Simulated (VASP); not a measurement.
# ZnNi (Pm-3m) in VASP: notebook, part 2 of 2

VASP 6.6.1. The steps go on from the part before.

## (3) Single point, r2SCAN, collinear spin, ferromagnetic start

File POSCAR:

```
ZnNi
1.0
    2.9083000000      0.0000000000      0.0000000000
    0.0000000000      2.9083000000      0.0000000000
    0.0000000000      0.0000000000      2.9083000000
Zn Ni
1 1
Direct
    0.5000000000      0.5000000000      0.5000000000
    0.0000000000      0.0000000000      0.0000000000
```

File INCAR.step1:

```
SYSTEM = ZnNi
PREC = Accurate ; ENCUT = 520
ISMEAR = 1 ; SIGMA = 0.2
LREAL = .False. ; LASPH = .True.
NELM = 150 ; ISPIN = 2
MAGMOM = 0 1.5 ; LMAXMIX = 4
NBANDS = 22 ; GGA = PE
ALGO = Normal ; EDIFF = 1E-4
LWAVE = .True. ; LCHARG = .False.
```

File INCAR.step2:

```
SYSTEM = ZnNi
PREC = Accurate ; ENCUT = 520
EDIFF = 1E-6 ; ISMEAR = 1
SIGMA = 0.2 ; LREAL = .False.
LASPH = .True. ; NELM = 150
ALGO = Normal ; ISIF = 2
LWAVE = .False. ; LCHARG = .False.
ISPIN = 2 ; MAGMOM = 0 1.5
LORBIT = 11 ; LMAXMIX = 4
METAGGA = R2SCAN ; LMIXTAU = .True.
NBANDS = 22 ; ISTART = 1
```

File KPOINTS:

```
regular mesh
0
Gamma
  10 10 10
  0 0 0
```

Potentials or basis: VASP PAW PBE potentials, release 64 (Zn, Ni).

On the command line:

```sh
$ cat potpaw_PBE.64/Zn/POTCAR potpaw_PBE.64/Ni/POTCAR > POTCAR
$ cp INCAR.step1 INCAR
$ mpirun -np 1 vasp_std > vasp.out
$ cp INCAR.step2 INCAR
$ mpirun -np 1 vasp_std > vasp.out
```

OUTCAR:

```text
SYSTEM = ZnNi
   PREC = Accurate
   ENCUT = 520
   EDIFF = 1E-6
   ISMEAR = 1
   LREAL = .False.
   LASPH = .True.
   NELM = 150
   ISIF = 2
   ISPIN = 2
   LORBIT = 11
   METAGGA = R2SCAN
   ISTART = 1

 ion  position               nearest neighbor table
   1  0.500  0.500  0.500-   2 2.52   2 2.52   2 2.52   2 2.52   2 2.52   2 2.52   2 2.52   2 2.52

   2  0.000  0.000  0.000-   1 2.52   1 2.52   1 2.52   1 2.52   1 2.52   1 2.52   1 2.52   1 2.52

  LATTYP: Found a simple cubic cell.
 ALAT       =     2.9083000000

  Lattice vectors:

 A1 = (   2.9083000000,   0.0000000000,   0.0000000000)
 A2 = (   0.0000000000,   2.9083000000,   0.0000000000)
 A3 = (   0.0000000000,   0.0000000000,   2.9083000000)

Analysis of symmetry for initial positions (statically):
=====================================================================
 Subroutine PRICEL returns:
 Original cell was already a primitive cell.

 Routine SETGRP: Setting up the symmetry group for a
 simple cubic supercell.

 Subroutine GETGRP returns: Found 48 space group operations
 (whereof 48 operations were pure point group operations)
[... 1390 lines left out ...]
     22      31.0068      0.00000

 [... further k-points ...]

------------------------ aborting loop because EDIFF is reached ----------------------------------------

  FORCE on cell =-STRESS in cart. coord.  units (eV):
  Direction    XX          YY          ZZ          XY          YZ          ZX
  --------------------------------------------------------------------------------------
  -------------------------------------------------------------------------------------
  Total       -1.3259886     -1.3259886     -1.3259886      0.0000000      0.0000000      0.0000000
  in kB      -86.3640050    -86.3640050    -86.3640050      0.0000000      0.0000000      0.0000000
  external PRESSURE =     -86.3640050 kB  Pullay stress =       0.0000000 kB

 VOLUME and BASIS-vectors are now :
 -----------------------------------------------------------------------------
  energy-cutoff  :      520.00
  volume of cell :       24.60
      direct lattice vectors                 reciprocal lattice vectors
     2.908300000  0.000000000  0.000000000     0.343843482  0.000000000  0.000000000
     0.000000000  2.908300000  0.000000000     0.000000000  0.343843482  0.000000000
     0.000000000  0.000000000  2.908300000     0.000000000  0.000000000  0.343843482

 POSITION                                       TOTAL-FORCE (eV/Angst)
 -----------------------------------------------------------------------------------
      1.45415      1.45415      1.45415         0.000000      0.000000      0.000000
      0.00000      0.00000      0.00000         0.000000      0.000000      0.000000
 -----------------------------------------------------------------------------------
    total drift:                                0.000000      0.000000     -0.000000

  FREE ENERGIE OF THE ION-ELECTRON SYSTEM (eV)
  ---------------------------------------------------
  free  energy   TOTEN  =       -21.3099763617 eV

  energy  without entropy=      -21.3096240530  energy(sigma->0) =      -21.30985893

 total charge

# of ion       s       p       d       tot
------------------------------------------
    1        0.590   0.539   9.758  10.888
    2        0.421   0.420   8.443   9.284
--------------------------------------------------
tot          1.011   0.960  18.201  20.172

 magnetization (x)

# of ion       s       p       d       tot
------------------------------------------
    1        0.000   0.000   0.000   0.001
    2       -0.000   0.001  -0.014  -0.014
--------------------------------------------------
tot         -0.000   0.001  -0.014  -0.014
```

OUTCAR.step1:

```text
SYSTEM = ZnNi
   PREC = Accurate
   ENCUT = 520
   ISMEAR = 1
   LREAL = .False.
   LASPH = .True.
[... 1446 lines left out ...]
      1.45415      1.45415      1.45415         0.000000      0.000000      0.000000
      0.00000      0.00000      0.00000         0.000000      0.000000      0.000000
 -----------------------------------------------------------------------------------
    total drift:                                0.000000      0.000000     -0.000000

  FREE ENERGIE OF THE ION-ELECTRON SYSTEM (eV)
  ---------------------------------------------------
  free  energy   TOTEN  =        -7.0651453902 eV

  energy  without entropy=       -7.0648142217  energy(sigma->0) =       -7.06503500
```

OSZICAR.step1:

```text
N       E                     dE             d eps       ncg     rms          rms(c)
DAV:   1     0.114073613757E+03    0.11407E+03   -0.96992E+03  5328   0.146E+03
DAV:   2    -0.121154723286E+00   -0.11419E+03   -0.10684E+03  4976   0.270E+02
DAV:   3    -0.763860812046E+01   -0.75175E+01   -0.74156E+01  5660   0.715E+01
DAV:   4    -0.772014973072E+01   -0.81542E-01   -0.81497E-01  5578   0.712E+00
DAV:   5    -0.772181728552E+01   -0.16676E-02   -0.16675E-02  5700   0.981E-01    0.107E+01
DAV:   6    -0.860827507489E+01   -0.88646E+00   -0.96220E+00  5796   0.477E+01    0.121E+01
DAV:   7    -0.707698000397E+01    0.15313E+01   -0.44504E+00  5728   0.514E+01    0.322E+00
DAV:   8    -0.707063046063E+01    0.63495E-02   -0.10568E-01  6226   0.394E+00    0.142E+00
DAV:   9    -0.706552242832E+01    0.51080E-02   -0.96245E-03  6634   0.112E+00    0.446E-01
DAV:  10    -0.706514410664E+01    0.37832E-03   -0.66508E-04  6480   0.271E-01    0.114E-01
DAV:  11    -0.706514539017E+01   -0.12835E-05   -0.11340E-04  3140   0.133E-01
   1 F= -.70651454E+01 E0= -.70650350E+01  d E =-.331168E-03  mag=    -0.0010
```

It took 5.9 min on 1 thread of Intel Xeon 8259CL, shared host; peak memory 0.19 GiB.

What came out:

```
Free energy                                           : -21.3100 eV
Pressure                                              : -8.6 GPa
Band gap on the k mesh                                : zero (filled and empty bands overlap)
Net moment                                            : -0.01 μB per cell
Valence electrons inside the program's atomic spheres : Zn 10.89; Ni 9.28
```

Levels at points of the mesh, in eV from the Fermi level:
Spin up:
| k point | band 8 | band 9 | band 10 | band 11 | band 12 | band 13 | band 14 | band 15 |
| --- | --- | --- | --- | --- | --- | --- | --- | --- |
| (0.00, 0.00, 0.00) | -2.14 | -0.96 | -0.96 | -0.96 | 7.59 | 7.59 | 7.59 | 12.77 |
| (0.50, 0.00, 0.00) | -2.22 | -1.71 | -1.71 | -1.03 | -0.09 | 13.54 | 13.54 | 14.37 |
| (0.50, 0.50, 0.00) | -1.39 | -1.39 | -1.22 | -1.22 | -0.56 | 3.51 | 3.90 | 15.70 |
| (0.50, 0.50, 0.50) | -3.23 | -0.53 | -0.53 | 5.14 | 5.48 | 5.48 | 5.48 | 6.03 |
Spin down:
```csv
k point,band 8,band 9,band 10,band 11,band 12,band 13,band 14,band 15
"(0.00, 0.00, 0.00)",-2.17,-0.97,-0.97,-0.97,7.59,7.59,7.59,12.77
"(0.50, 0.00, 0.00)",-2.25,-1.71,-1.71,-1.04,-0.12,13.54,13.54,14.37
"(0.50, 0.50, 0.00)",-1.38,-1.38,-1.22,-1.22,-0.60,3.50,3.89,15.70
"(0.50, 0.50, 0.50)",-3.23,-0.57,-0.57,5.14,5.48,5.48,5.48,6.03
```

Caveat: the cell stands under tension; the moments typed at the start vanished in this run; the PAW data sets were made with another functional, which shifts forces and pressure a little.

## (4) Single point, r2SCAN, collinear spin, ferromagnetic start

POSCAR is that of step 3.

File INCAR.step1:

```
SYSTEM = ZnNi
ALGO = Normal
EDIFF = 1E-4
ENCUT = 520
GGA = PE
ISMEAR = 1
ISPIN = 2
LASPH = .True.
LCHARG = .False.
LMAXMIX = 4
LREAL = .False.
LWAVE = .True.
MAGMOM = 0 1.5
NBANDS = 22
NELM = 150
PREC = Accurate
SIGMA = 0.1
```

File INCAR.step2:

```
SYSTEM = ZnNi
ALGO = Normal
EDIFF = 1E-6
ENCUT = 520
ISIF = 2
ISMEAR = 1
ISPIN = 2
ISTART = 1
LASPH = .True.
LCHARG = .False.
LMAXMIX = 4
LMIXTAU = .True.
LORBIT = 11
LREAL = .False.
LWAVE = .False.
MAGMOM = 0 1.5
METAGGA = R2SCAN
NBANDS = 22
NELM = 150
PREC = Accurate
SIGMA = 0.1
```

File KPOINTS:

```
k-points
0
Gamma
  10 10 10
  0 0 0
```

On the command line:

```sh
$ cat potpaw_PBE.64/Zn/POTCAR potpaw_PBE.64/Ni/POTCAR > POTCAR
$ cp INCAR.step1 INCAR
$ mpirun -np 1 vasp_std > vasp.out
$ cp INCAR.step2 INCAR
$ mpirun -np 1 vasp_std > vasp.out
```

It took 5.7 min on 1 thread of Intel Xeon 8259CL, shared host; peak memory 0.19 GiB.

Results (log left out):

```yaml
Free_energy: -21.3100 eV
Pressure: -8.6 GPa
Net_moment: -0.06 μB per cell
Site_moments: Zn +0.01; Ni -0.07 μB
Valence_electrons_inside_the_program's_atomic_spheres: Zn 10.89; Ni 9.28
```

Levels at points of the mesh, in eV from the Fermi level:
Spin up:
| k point | band 9 | band 10 | band 11 | band 12 | band 13 | band 14 |
| --- | --- | --- | --- | --- | --- | --- |
| (0.00, 0.00, 0.00) | -0.95 | -0.95 | -0.95 | 7.59 | 7.59 | 7.59 |
| (0.50, 0.00, 0.00) | -1.69 | -1.69 | -1.01 | -0.01 | 13.54 | 13.54 |
| (0.50, 0.50, 0.00) | -1.39 | -1.20 | -1.20 | -0.48 | 3.52 | 3.92 |
| (0.50, 0.50, 0.50) | -0.45 | -0.45 | 5.15 | 5.47 | 5.47 | 5.47 |
Spin down:
| k point | band 7 | band 8 | band 9 | band 10 | band 11 | band 12 | band 13 | band 14 | band 15 | band 16 |
| --- | --- | --- | --- | --- | --- | --- | --- | --- | --- | --- |
| (0.00, 0.00, 0.00) | -2.23 | -2.23 | -0.99 | -0.99 | -0.99 | 7.59 | 7.59 | 7.59 | 12.76 | 12.76 |
| (0.50, 0.00, 0.00) | -4.80 | -2.32 | -1.73 | -1.73 | -1.06 | -0.19 | 13.54 | 13.54 | 14.36 | 14.36 |
| (0.50, 0.50, 0.00) | -2.00 | -1.37 | -1.37 | -1.25 | -1.25 | -0.68 | 3.49 | 3.88 | 15.70 | 17.34 |
| (0.50, 0.50, 0.50) | -3.24 | -3.24 | -0.65 | -0.65 | 5.15 | 5.49 | 5.49 | 5.49 | 6.02 | 6.02 |

Caveat: the cell stands under tension; the PAW data sets were made with another functional, which shifts forces and pressure a little.

## (5) Single point, r2SCAN, collinear spin, ferromagnetic start

POSCAR is that of step 4.

File INCAR.step1:

```
PREC = Accurate
ENCUT = 520
ISMEAR = 1
SIGMA = 0.05
LREAL = F
LASPH = T
NELM = 150
ISPIN = 2
MAGMOM = 0 1.5
LMAXMIX = 4
NBANDS = 22
GGA = PE
ALGO = Normal
EDIFF = 1E-4
LWAVE = T
LCHARG = F
```

File INCAR.step2:

```
PREC = Accurate
ENCUT = 520
EDIFF = 1E-6
ISMEAR = 1
SIGMA = 0.05
LREAL = F
LASPH = T
NELM = 150
ALGO = Normal
ISIF = 2
LWAVE = F
LCHARG = F
ISPIN = 2
MAGMOM = 0 1.5
LORBIT = 11
LMAXMIX = 4
METAGGA = R2SCAN
LMIXTAU = T
NBANDS = 22
ISTART = 1
```

File KPOINTS:

```
Automatic mesh
0
Gamma
  10 10 10
```

Potentials or basis: VASP PAW PBE potentials, release 64 (Zn, Ni).

On the command line:

```sh
$ cat potpaw_PBE.64/Zn/POTCAR potpaw_PBE.64/Ni/POTCAR > POTCAR
$ cp INCAR.step1 INCAR
$ mpirun -np 1 vasp_std > vasp.out
$ cp INCAR.step2 INCAR
$ mpirun -np 1 vasp_std > vasp.out
```

OUTCAR:

```text
PREC = Accurate
   ENCUT = 520
   EDIFF = 1E-6
   ISMEAR = 1
   LREAL = F
   LASPH = T
   NELM = 150
   ISIF = 2
   ISPIN = 2
   LORBIT = 11
   METAGGA = R2SCAN
   ISTART = 1

 ion  position               nearest neighbor table
   1  0.500  0.500  0.500-   2 2.52   2 2.52   2 2.52   2 2.52   2 2.52   2 2.52   2 2.52   2 2.52

   2  0.000  0.000  0.000-   1 2.52   1 2.52   1 2.52   1 2.52   1 2.52   1 2.52   1 2.52   1 2.52

  LATTYP: Found a simple cubic cell.
 ALAT       =     2.9083000000

[... 1418 lines left out ...]
  external PRESSURE =     -84.9853242 kB  Pullay stress =       0.0000000 kB

 VOLUME and BASIS-vectors are now :
 -----------------------------------------------------------------------------
  energy-cutoff  :      520.00
  volume of cell :       24.60
      direct lattice vectors                 reciprocal lattice vectors
     2.908300000  0.000000000  0.000000000     0.343843482  0.000000000  0.000000000
     0.000000000  2.908300000  0.000000000     0.000000000  0.343843482  0.000000000
     0.000000000  0.000000000  2.908300000     0.000000000  0.000000000  0.343843482

 POSITION                                       TOTAL-FORCE (eV/Angst)
 -----------------------------------------------------------------------------------
      1.45415      1.45415      1.45415         0.000000      0.000000      0.000000
      0.00000      0.00000      0.00000         0.000000      0.000000      0.000000
 -----------------------------------------------------------------------------------
    total drift:                                0.000000      0.000000     -0.000000

  FREE ENERGIE OF THE ION-ELECTRON SYSTEM (eV)
  ---------------------------------------------------
  free  energy   TOTEN  =       -21.3098512627 eV

  energy  without entropy=      -21.3096063083  energy(sigma->0) =      -21.30976961

 total charge

# of ion       s       p       d       tot
------------------------------------------
    1        0.591   0.539   9.758  10.888
    2        0.420   0.421   8.442   9.284
--------------------------------------------------
tot          1.011   0.960  18.200  20.172

 magnetization (x)

# of ion       s       p       d       tot
------------------------------------------
    1        0.001   0.002   0.002   0.005
    2       -0.003   0.003  -0.076  -0.075
--------------------------------------------------
tot         -0.002   0.005  -0.074  -0.070
```

OSZICAR.step1:

```text
N       E                     dE             d eps       ncg     rms          rms(c)
DAV:   1     0.114072285177E+03    0.11407E+03   -0.96992E+03  5328   0.146E+03
DAV:   2    -0.121334003748E+00   -0.11419E+03   -0.10683E+03  4976   0.270E+02
DAV:   3    -0.764114668214E+01   -0.75198E+01   -0.74221E+01  5660   0.715E+01
DAV:   4    -0.772253147998E+01   -0.81385E-01   -0.81346E-01  5578   0.711E+00
DAV:   5    -0.772419340235E+01   -0.16619E-02   -0.16619E-02  5700   0.979E-01    0.108E+01
DAV:   6    -0.858267876761E+01   -0.85849E+00   -0.95421E+00  5796   0.475E+01    0.119E+01
DAV:   7    -0.707743405705E+01    0.15052E+01   -0.44324E+00  5736   0.509E+01    0.324E+00
DAV:   8    -0.706959320746E+01    0.78408E-02   -0.10531E-01  6220   0.404E+00    0.143E+00
DAV:   9    -0.706452968219E+01    0.50635E-02   -0.10797E-02  6734   0.116E+00    0.412E-01
DAV:  10    -0.706426477742E+01    0.26490E-03   -0.63171E-04  6380   0.269E-01    0.116E-01
DAV:  11    -0.706421971749E+01    0.45060E-04   -0.96019E-05  3068   0.126E-01
   1 F= -.70642197E+01 E0= -.70641286E+01  d E =-.273268E-03  mag=    -0.0244
```

It took 6.9 min on 1 thread of Intel Xeon 8259CL, shared host; peak memory 0.19 GiB.

What came out:

| Item | Value |
| --- | --- |
| Free energy | -21.3099 eV |
| Pressure | -8.5 GPa |
| Net moment | -0.06 μB per cell |
| Site moments | Zn +0.01; Ni -0.07 μB |
| Valence electrons inside the program's atomic spheres | Zn 10.89; Ni 9.28 |

Levels at points of the mesh, in eV from the Fermi level:
Spin up:
| k point | band 8 | band 9 | band 10 | band 11 | band 12 | band 13 | band 14 | band 15 |
| --- | --- | --- | --- | --- | --- | --- | --- | --- |
| (0.00, 0.00, 0.00) | -2.08 | -0.95 | -0.95 | -0.95 | 7.59 | 7.59 | 7.59 | 12.78 |
| (0.50, 0.00, 0.00) | -2.16 | -1.69 | -1.69 | -1.02 | -0.01 | 13.54 | 13.54 | 14.37 |
| (0.50, 0.50, 0.00) | -1.39 | -1.39 | -1.20 | -1.20 | -0.48 | 3.51 | 3.92 | 15.71 |
| (0.50, 0.50, 0.50) | -3.22 | -0.45 | -0.45 | 5.15 | 5.47 | 5.47 | 5.47 | 6.03 |
Spin down:
```
           k point  band 9  band 10  band 11  band 12  band 13  band 14
(0.00, 0.00, 0.00)   -1.00    -1.00    -1.00     7.59     7.59     7.59
(0.50, 0.00, 0.00)   -1.74    -1.74    -1.07    -0.20    13.54    13.54
(0.50, 0.50, 0.00)   -1.37    -1.25    -1.25    -0.68     3.49     3.87
(0.50, 0.50, 0.50)   -0.66    -0.66     5.14     5.49     5.49     5.49
```

Caveat: the cell stands under tension; the PAW data sets were made with another functional, which shifts forces and pressure a little.
